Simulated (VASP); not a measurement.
# GaIr (R-3m) in VASP: notebook

GaIr is run at these levels: PBEsol; tasks: single point.

All numbers are computed with VASP 6.6.1; they aren't measurements. Logs are shortened: lines on timing, memory, paths and dates and some standing lists are left out, and cuts for length are marked.

## 1. The cell of the first run

Symmetry: R-3m, No. 166, trigonal system. Conventional cell: a = 5.353 Å, b = 5.353 Å, c = 3.278 Å, α = 90.00°, β = 90.00°, γ = 120.00°. Within 2.2 Å of Ga (site symmetry -3m) lie 2 Ir at 1.64 Å. Within 2.2 Å of Ir (site symmetry -3m) lie 2 Ga at 1.64 Å.

## 2. Single point, PBEsol

Contents of INCAR:

```
PREC = Accurate
ENCUT = 520
EDIFF = 1E-6
ISMEAR = 0
SIGMA = 0.15
LREAL = False
LASPH = True
NELM = 80
ALGO = Fast
ISIF = 2
LWAVE = False
LCHARG = True
GGA = PS
LELF = True
LVHAR = True
NBANDS = 18
```

Contents of KPOINTS:

```
regular mesh
0
Gamma
  18 18 18
```

Contents of POSCAR:

```
GaIr
1.0
    3.1540023616     -0.6308004723     -0.6308004723
   -0.6308004723      3.1540023616     -0.6308004723
   -0.6308004723     -0.6308004723      3.1540023616
Ga Ir
1 1
Direct
    0.0000000000      0.0000000000      0.0000000000
    0.5000000000      0.5000000000      0.5000000000
```

Potentials or basis: VASP PAW PBE potentials, release 64 (Ga_d, Ir).

Launch:

```
$ cat potpaw_PBE.64/Ga_d/POTCAR potpaw_PBE.64/Ir/POTCAR > POTCAR
$ mpirun -np 1 vasp_std > vasp.out
```

OUTCAR:

```text
PREC = Accurate
   ENCUT = 520
   EDIFF = 1E-6
   ISMEAR = 0
   LREAL = False
   LASPH = True
   NELM = 80
   ISIF = 2
   GGA = PS

 ion  position               nearest neighbor table
   1  0.000  0.000  0.000-   2 1.64   2 1.64   2 3.14   2 3.14   2 3.14   2 3.14   2 3.14   2 3.14

   2  0.500  0.500  0.500-   1 1.64   1 1.64   1 3.14   1 3.14   1 3.14   1 3.14   1 3.14   1 3.14

  LATTYP: Found a body centered cubic cell.
 ALAT       =     3.7848028339

  Lattice vectors:

 A1 = (   3.1540023616,  -0.6308004723,  -0.6308004723)
 A2 = (  -0.6308004723,   3.1540023616,  -0.6308004723)
 A3 = (  -0.6308004723,  -0.6308004723,   3.1540023616)

Analysis of symmetry for initial positions (statically):
=====================================================================
 Subroutine PRICEL returns:
 Original cell was already a primitive cell.

 Routine SETGRP: Setting up the symmetry group for a
 body centered cubic supercell.

 Subroutine GETGRP returns: Found 12 space group operations
 (whereof 12 operations were pure point group operations)
 out of a pool of 48 trial point group operations.

The static configuration has the point symmetry D_3d.

Analysis of symmetry for dynamics (positions and initial velocities):
=====================================================================
 Subroutine PRICEL returns:
 Original cell was already a primitive cell.

 Routine SETGRP: Setting up the symmetry group for a
 body centered cubic supercell.

 Subroutine GETGRP returns: Found 12 space group operations
 (whereof 12 operations were pure point group operations)
 out of a pool of 48 trial point group operations.

The dynamic configuration has the point symmetry D_3d.

 Subroutine INISYM returns: Found 12 space group operations
 (whereof 12 operations are pure point group operations),
 and found     1 'primitive' translations

----------------------------------------------------------------------------------------

                                     Primitive cell

  volume of cell :      27.1081

  direct lattice vectors                    reciprocal lattice vectors
     3.154002362 -0.630800472 -0.630800472     0.352286075  0.088071519  0.088071519
    -0.630800472  3.154002362 -0.630800472     0.088071519  0.352286075  0.088071519
    -0.630800472 -0.630800472  3.154002362     0.088071519  0.088071519  0.352286075

  length of vectors
     3.277735402  3.277735402  3.277735402     0.373655808  0.373655808  0.373655808

  position of ions in fractional coordinates (direct lattice)
     0.000000000  0.000000000  0.000000000
     0.500000000  0.500000000  0.500000000

  ion indices of the primitive-cell ions
   primitive index   ion index
                 1           1
                 2           2

----------------------------------------------------------------------------------------

 KPOINTS: regular mesh

Automatic generation of k-mesh.
 Grid dimensions read from file:
 generate k-points for:   18   18   18

 Generating k-lattice:

  Cartesian coordinates                     Fractional coordinates (reciprocal lattice)
     0.019571449  0.004892862  0.004892862     0.055555556  0.000000000  0.000000000
     0.004892862  0.019571449  0.004892862     0.000000000  0.055555556  0.000000000
     0.004892862  0.004892862  0.019571449     0.000000000  0.000000000  0.055555556

  Length of vectors
     0.020758656  0.020758656  0.020758656

  Shift w.r.t. Gamma in fractional coordinates (k-lattice)
     0.000000000  0.000000000  0.000000000

 Subroutine IBZKPT returns following result:
 ===========================================

 Found    580 irreducible k-points:

 Following reciprocal coordinates:
            Coordinates               Weight
  0.000000  0.000000  0.000000      1.000000
  0.055556  0.000000  0.000000      6.000000
  0.055556  0.000000 -0.055556      6.000000
  0.111111  0.000000  0.000000      6.000000
  0.111111  0.000000 -0.111111      6.000000
  0.166667  0.000000  0.000000      6.000000
[... 16 lines left out ...]
  0.111111  0.055556  0.000000     12.000000
  0.166667  0.000000 -0.111111     12.000000
 [... further k-points ...]
   k-points           NKPTS =    580   k-points in BZ     NKDIM =    580   number of bands    NBANDS=     18
   number of dos      NEDOS =    301   number of ions     NIONS =      2
   total plane-waves  NPLWV =  13824
   dimension x,y,z NGX =    24 NGY =   24 NGZ =   24
   dimension x,y,z NGXF=    48 NGYF=   48 NGZF=   48
   ions per type =               1   1
   NGX,Y,Z   is equivalent  to a cutoff of  12.17, 12.17, 12.17 a.u.
   NGXF,Y,Z  is equivalent  to a cutoff of  24.35, 24.35, 24.35 a.u.
 SYSTEM =  unknown system
   PREC   = accura    normal or accurate (medium, high low for compatibility)
   ISTART =      0    job   : 0-new  1-cont  2-samecut
   ICHARG =      2    charge: 1-file 2-atom 10-const
   ISPIN  =      1    spin polarized calculation?
   LNONCOLLINEAR =      F non collinear calculations
   LSORBIT =      F    spin-orbit coupling
   LASPH  =      T    aspherical Exc in radial PAW
   ENCUT  =  520.0 eV  38.22 Ry    6.18 a.u.   6.09  6.09  6.09*2*pi/ulx,y,z
   NELM   =     80;   NELMIN=  2; NELMDL= -5     # of ELM steps
   EDIFF  = 0.1E-05   stopping-criterion for ELM
   LREAL  =      F    real-space projection
   EDIFFG = 0.1E-04   stopping-criterion for IOM
   NSW    =      0    number of steps for IOM
   IBRION =     -1    ionic relax: 0-MD 1-quasi-New 2-CG
   NFREE  =      0    steps in history (QN), initial steepest desc. (CG)
   ISIF   =      2    stress and relaxation
   ISYM   =      2    0-nonsym 1-usesym 2-fastsym
   POTIM  = 0.5000    time-step for ionic-motion
   TEBEG  =    0.0;   TEEND  =   0.0 temperature during run
   PSTRESS=    0.0 pullay stress
   NELECT =      22.0000    total number of electrons
   NUPDOWN=      -1.0000    fix difference up-down
   EMIN   =  10.00;   EMAX   =-10.00  energy-range for DOS
   EFERMI =   0.00;   METHOD = LEGACY
   ISMEAR =     0;   SIGMA  =   0.15  broadening in eV -4-tet -1-fermi 0-gaus
   EFERMI_NEDOS =   21; number of points for ismear=-14 and -15
   IALGO  =     68    algorithm
   IMIX   =      4    mixing-type and parameters
     AMIX     =   0.40;   BMIX     =  1.00
     AMIX_MAG =   1.60;   BMIX_MAG =  1.00
  volume/ion in A,a.u.               =      13.55        91.47
  Fermi-wavevector in a.u.,A,eV,Ry     =   1.527035  2.885679 31.726574  2.331837
  Thomas-Fermi vector in A             =   2.634987
   LORBIT       =      0    0 simple, 1 ext, 2 COOP (PROOUT), +10 PAW based schemes
   GGA     = PS    functional components
   LHFCALC =     F    Hartree Fock is set to
   AEXX    =    0.0000 exact exchange contribution
   IVDW    =     0    specifies the selected vdW correction
   LEPSILON=     F    determine dielectric tensor
   LRPA    =     F    only Hartree local field effects (RPA)
 non-spin polarized calculation
 RMM-DIIS sequential band-by-band and
 Gauss-broadening in eV      SIGMA  =   0.15
  energy-cutoff  :      520.00
  volume of cell :       27.11
 maximum number of plane-waves:       746
   NGX = 13   NGY = 13   NGZ = 13

 number of electron      22.0000002 magnetization

 Free energy of the ion-electron system (eV)
  ---------------------------------------------------
  ext. energy  EPLUGINS =         0.00000000
  ---------------------------------------------------
  free energy    TOTEN  =         7.54006324 eV

  energy without entropy =        7.55425837  energy(sigma->0) =        7.54716081

 E-fermi :   9.2395     XC(G=0): -13.1638

 val. band max:        9.2384618234   @ k =  -0.3889  -0.2778  -0.2222
 cond. band min:       9.2396278617   @ k =   0.2222  -0.0556   0.3889
 fundamental gap:      0.0011660383
 Fermi energy:         9.2394603888

 k-point     1 :       0.0000    0.0000    0.0000
  band No.  band energies     occupation
      1     -10.8641      2.00000
      2      -9.5596      2.00000
      3      -9.5596      2.00000
      4      -7.3845      2.00000
      5      -7.3845      2.00000
      6      -2.5162      2.00000
[... 10 lines left out ...]
     17      23.4687      0.00000
     18      24.4655      0.00000

 k-point     2 :       0.0556    0.0000    0.0000
  band No.  band energies     occupation
      1     -10.8090      2.00000
      2      -9.5331      2.00000
      3      -9.5324      2.00000
      4      -7.3837      2.00000
      5      -7.3810      2.00000
      6      -2.4383      2.00000
[... 10 lines left out ...]
     17      22.8661      0.00000
     18      25.0716      0.00000

 k-point     3 :       0.0556    0.0000   -0.0556
  band No.  band energies     occupation
      1     -10.8640      2.00000
      2      -9.5590      2.00000
      3      -9.5569      2.00000
      4      -7.3859      2.00000
      5      -7.3807      2.00000
      6      -2.4484      2.00000
[... 10 lines left out ...]
     17      23.2022      0.00000
     18      24.8581      0.00000

 k-point     4 :       0.1111    0.0000    0.0000
  band No.  band energies     occupation
      1     -10.6489      2.00000
      2      -9.4556      2.00000
      3      -9.4532      2.00000
      4      -7.3815      2.00000
      5      -7.3711      2.00000
      6      -2.2037      2.00000
[... 375 lines left out ...]
      4      -7.3885      2.00000
      5      -7.3736      2.00000
      6      -2.3141      2.00000
[... 10 lines left out ...]
     17      23.1268      0.00000
     18      25.4461      0.00000

 k-point    23 :       0.1111    0.0556    0.0000
  band No.  band energies     occupation
      1     -10.4010      2.00000
      2      -9.3374      2.00000
      3      -9.3310      2.00000
      4      -7.3726      2.00000
      5      -7.3656      2.00000
      6      -1.9398      2.00000
[... 10 lines left out ...]
     17      21.1794      0.00000
     18      26.1829      0.00000

 k-point    24 :       0.1667    0.0000   -0.1111
  band No.  band energies     occupation
      1     -10.8083      2.00000
      2      -9.5292      2.00000
      3      -9.5175      2.00000
      4      -7.3923      2.00000
      5      -7.3597      2.00000
      6      -2.0411      2.00000
[... 10 lines left out ...]
     17      22.6741      0.00000
     18      25.9634      0.00000

 [... further k-points ...]

------------------------ aborting loop because EDIFF is reached ----------------------------------------

  FORCE on cell =-STRESS in cart. coord.  units (eV):
  Direction    XX          YY          ZZ          XY          YZ          ZX
  --------------------------------------------------------------------------------------
  -------------------------------------------------------------------------------------
  Total       42.5596788     42.5596788     42.5596788     44.2188394     44.2188394     44.2188394
  in kB     2515.4120617   2515.4120617   2515.4120617   2613.4737172   2613.4737172   2613.4737172
  external PRESSURE =    2515.4120617 kB  Pullay stress =       0.0000000 kB

 VOLUME and BASIS-vectors are now :
 -----------------------------------------------------------------------------
  energy-cutoff  :      520.00
  volume of cell :       27.11
      direct lattice vectors                 reciprocal lattice vectors
     3.154002362 -0.630800472 -0.630800472     0.352286075  0.088071519  0.088071519
    -0.630800472  3.154002362 -0.630800472     0.088071519  0.352286075  0.088071519
    -0.630800472 -0.630800472  3.154002362     0.088071519  0.088071519  0.352286075

 POSITION                                       TOTAL-FORCE (eV/Angst)
 -----------------------------------------------------------------------------------
      0.00000      0.00000      0.00000         0.000000     -0.000000      0.000000
      0.94620      0.94620      0.94620        -0.000000      0.000000     -0.000000
 -----------------------------------------------------------------------------------
    total drift:                                0.000000      0.000000     -0.000000

  FREE ENERGIE OF THE ION-ELECTRON SYSTEM (eV)
  ---------------------------------------------------
  free  energy   TOTEN  =         7.5400632411 eV

  energy  without entropy=        7.5542583727  energy(sigma->0) =        7.54716081
```

It took 2.6 min on 1 thread of Intel Xeon Platinum 8488C (Sapphire Rapids), shared host; peak memory 0.38 GiB.

Results:

```
Free energy            : 7.5401 eV
Pressure               : 251.5 GPa
Band gap on the k mesh : zero (bands 11 and 12 overlap by 0.76 eV)
```

Levels at points of the mesh, in eV from the Fermi level:
```tsv
k point	band 7	band 8	band 9	band 10	band 11	band 12	band 13	band 14	band 15	band 16
(0.00, 0.00, 0.00)	-4.11	-2.89	-2.89	-1.85	-1.85	5.72	5.72	11.09	11.55	14.22
(0.50, 0.00, 0.00)	-6.24	-5.61	-5.22	-2.69	-2.58	-0.16	7.07	7.98	10.32	11.58
(0.50, 0.00, 0.50)	-4.61	-4.19	-2.29	-1.86	-0.37	0.96	3.01	6.83	13.32	13.88
(0.50, 0.50, 0.50)	-7.83	-5.86	-1.38	-1.38	-0.98	2.47	2.88	2.88	7.78	7.78
```

Caveat: atoms lie so close that the PAW spheres overlap strongly, which falsifies energies and pressures; the cell stands under pressure; the PAW data sets were made with another functional, which shifts forces and pressure a little; spin-orbit coupling is left out, which moves the levels of the heavy elements.

(Part 1 of 2 ends here.)

The gap in the log of VASP goes by the Fermi energy; the results here count the filled bands.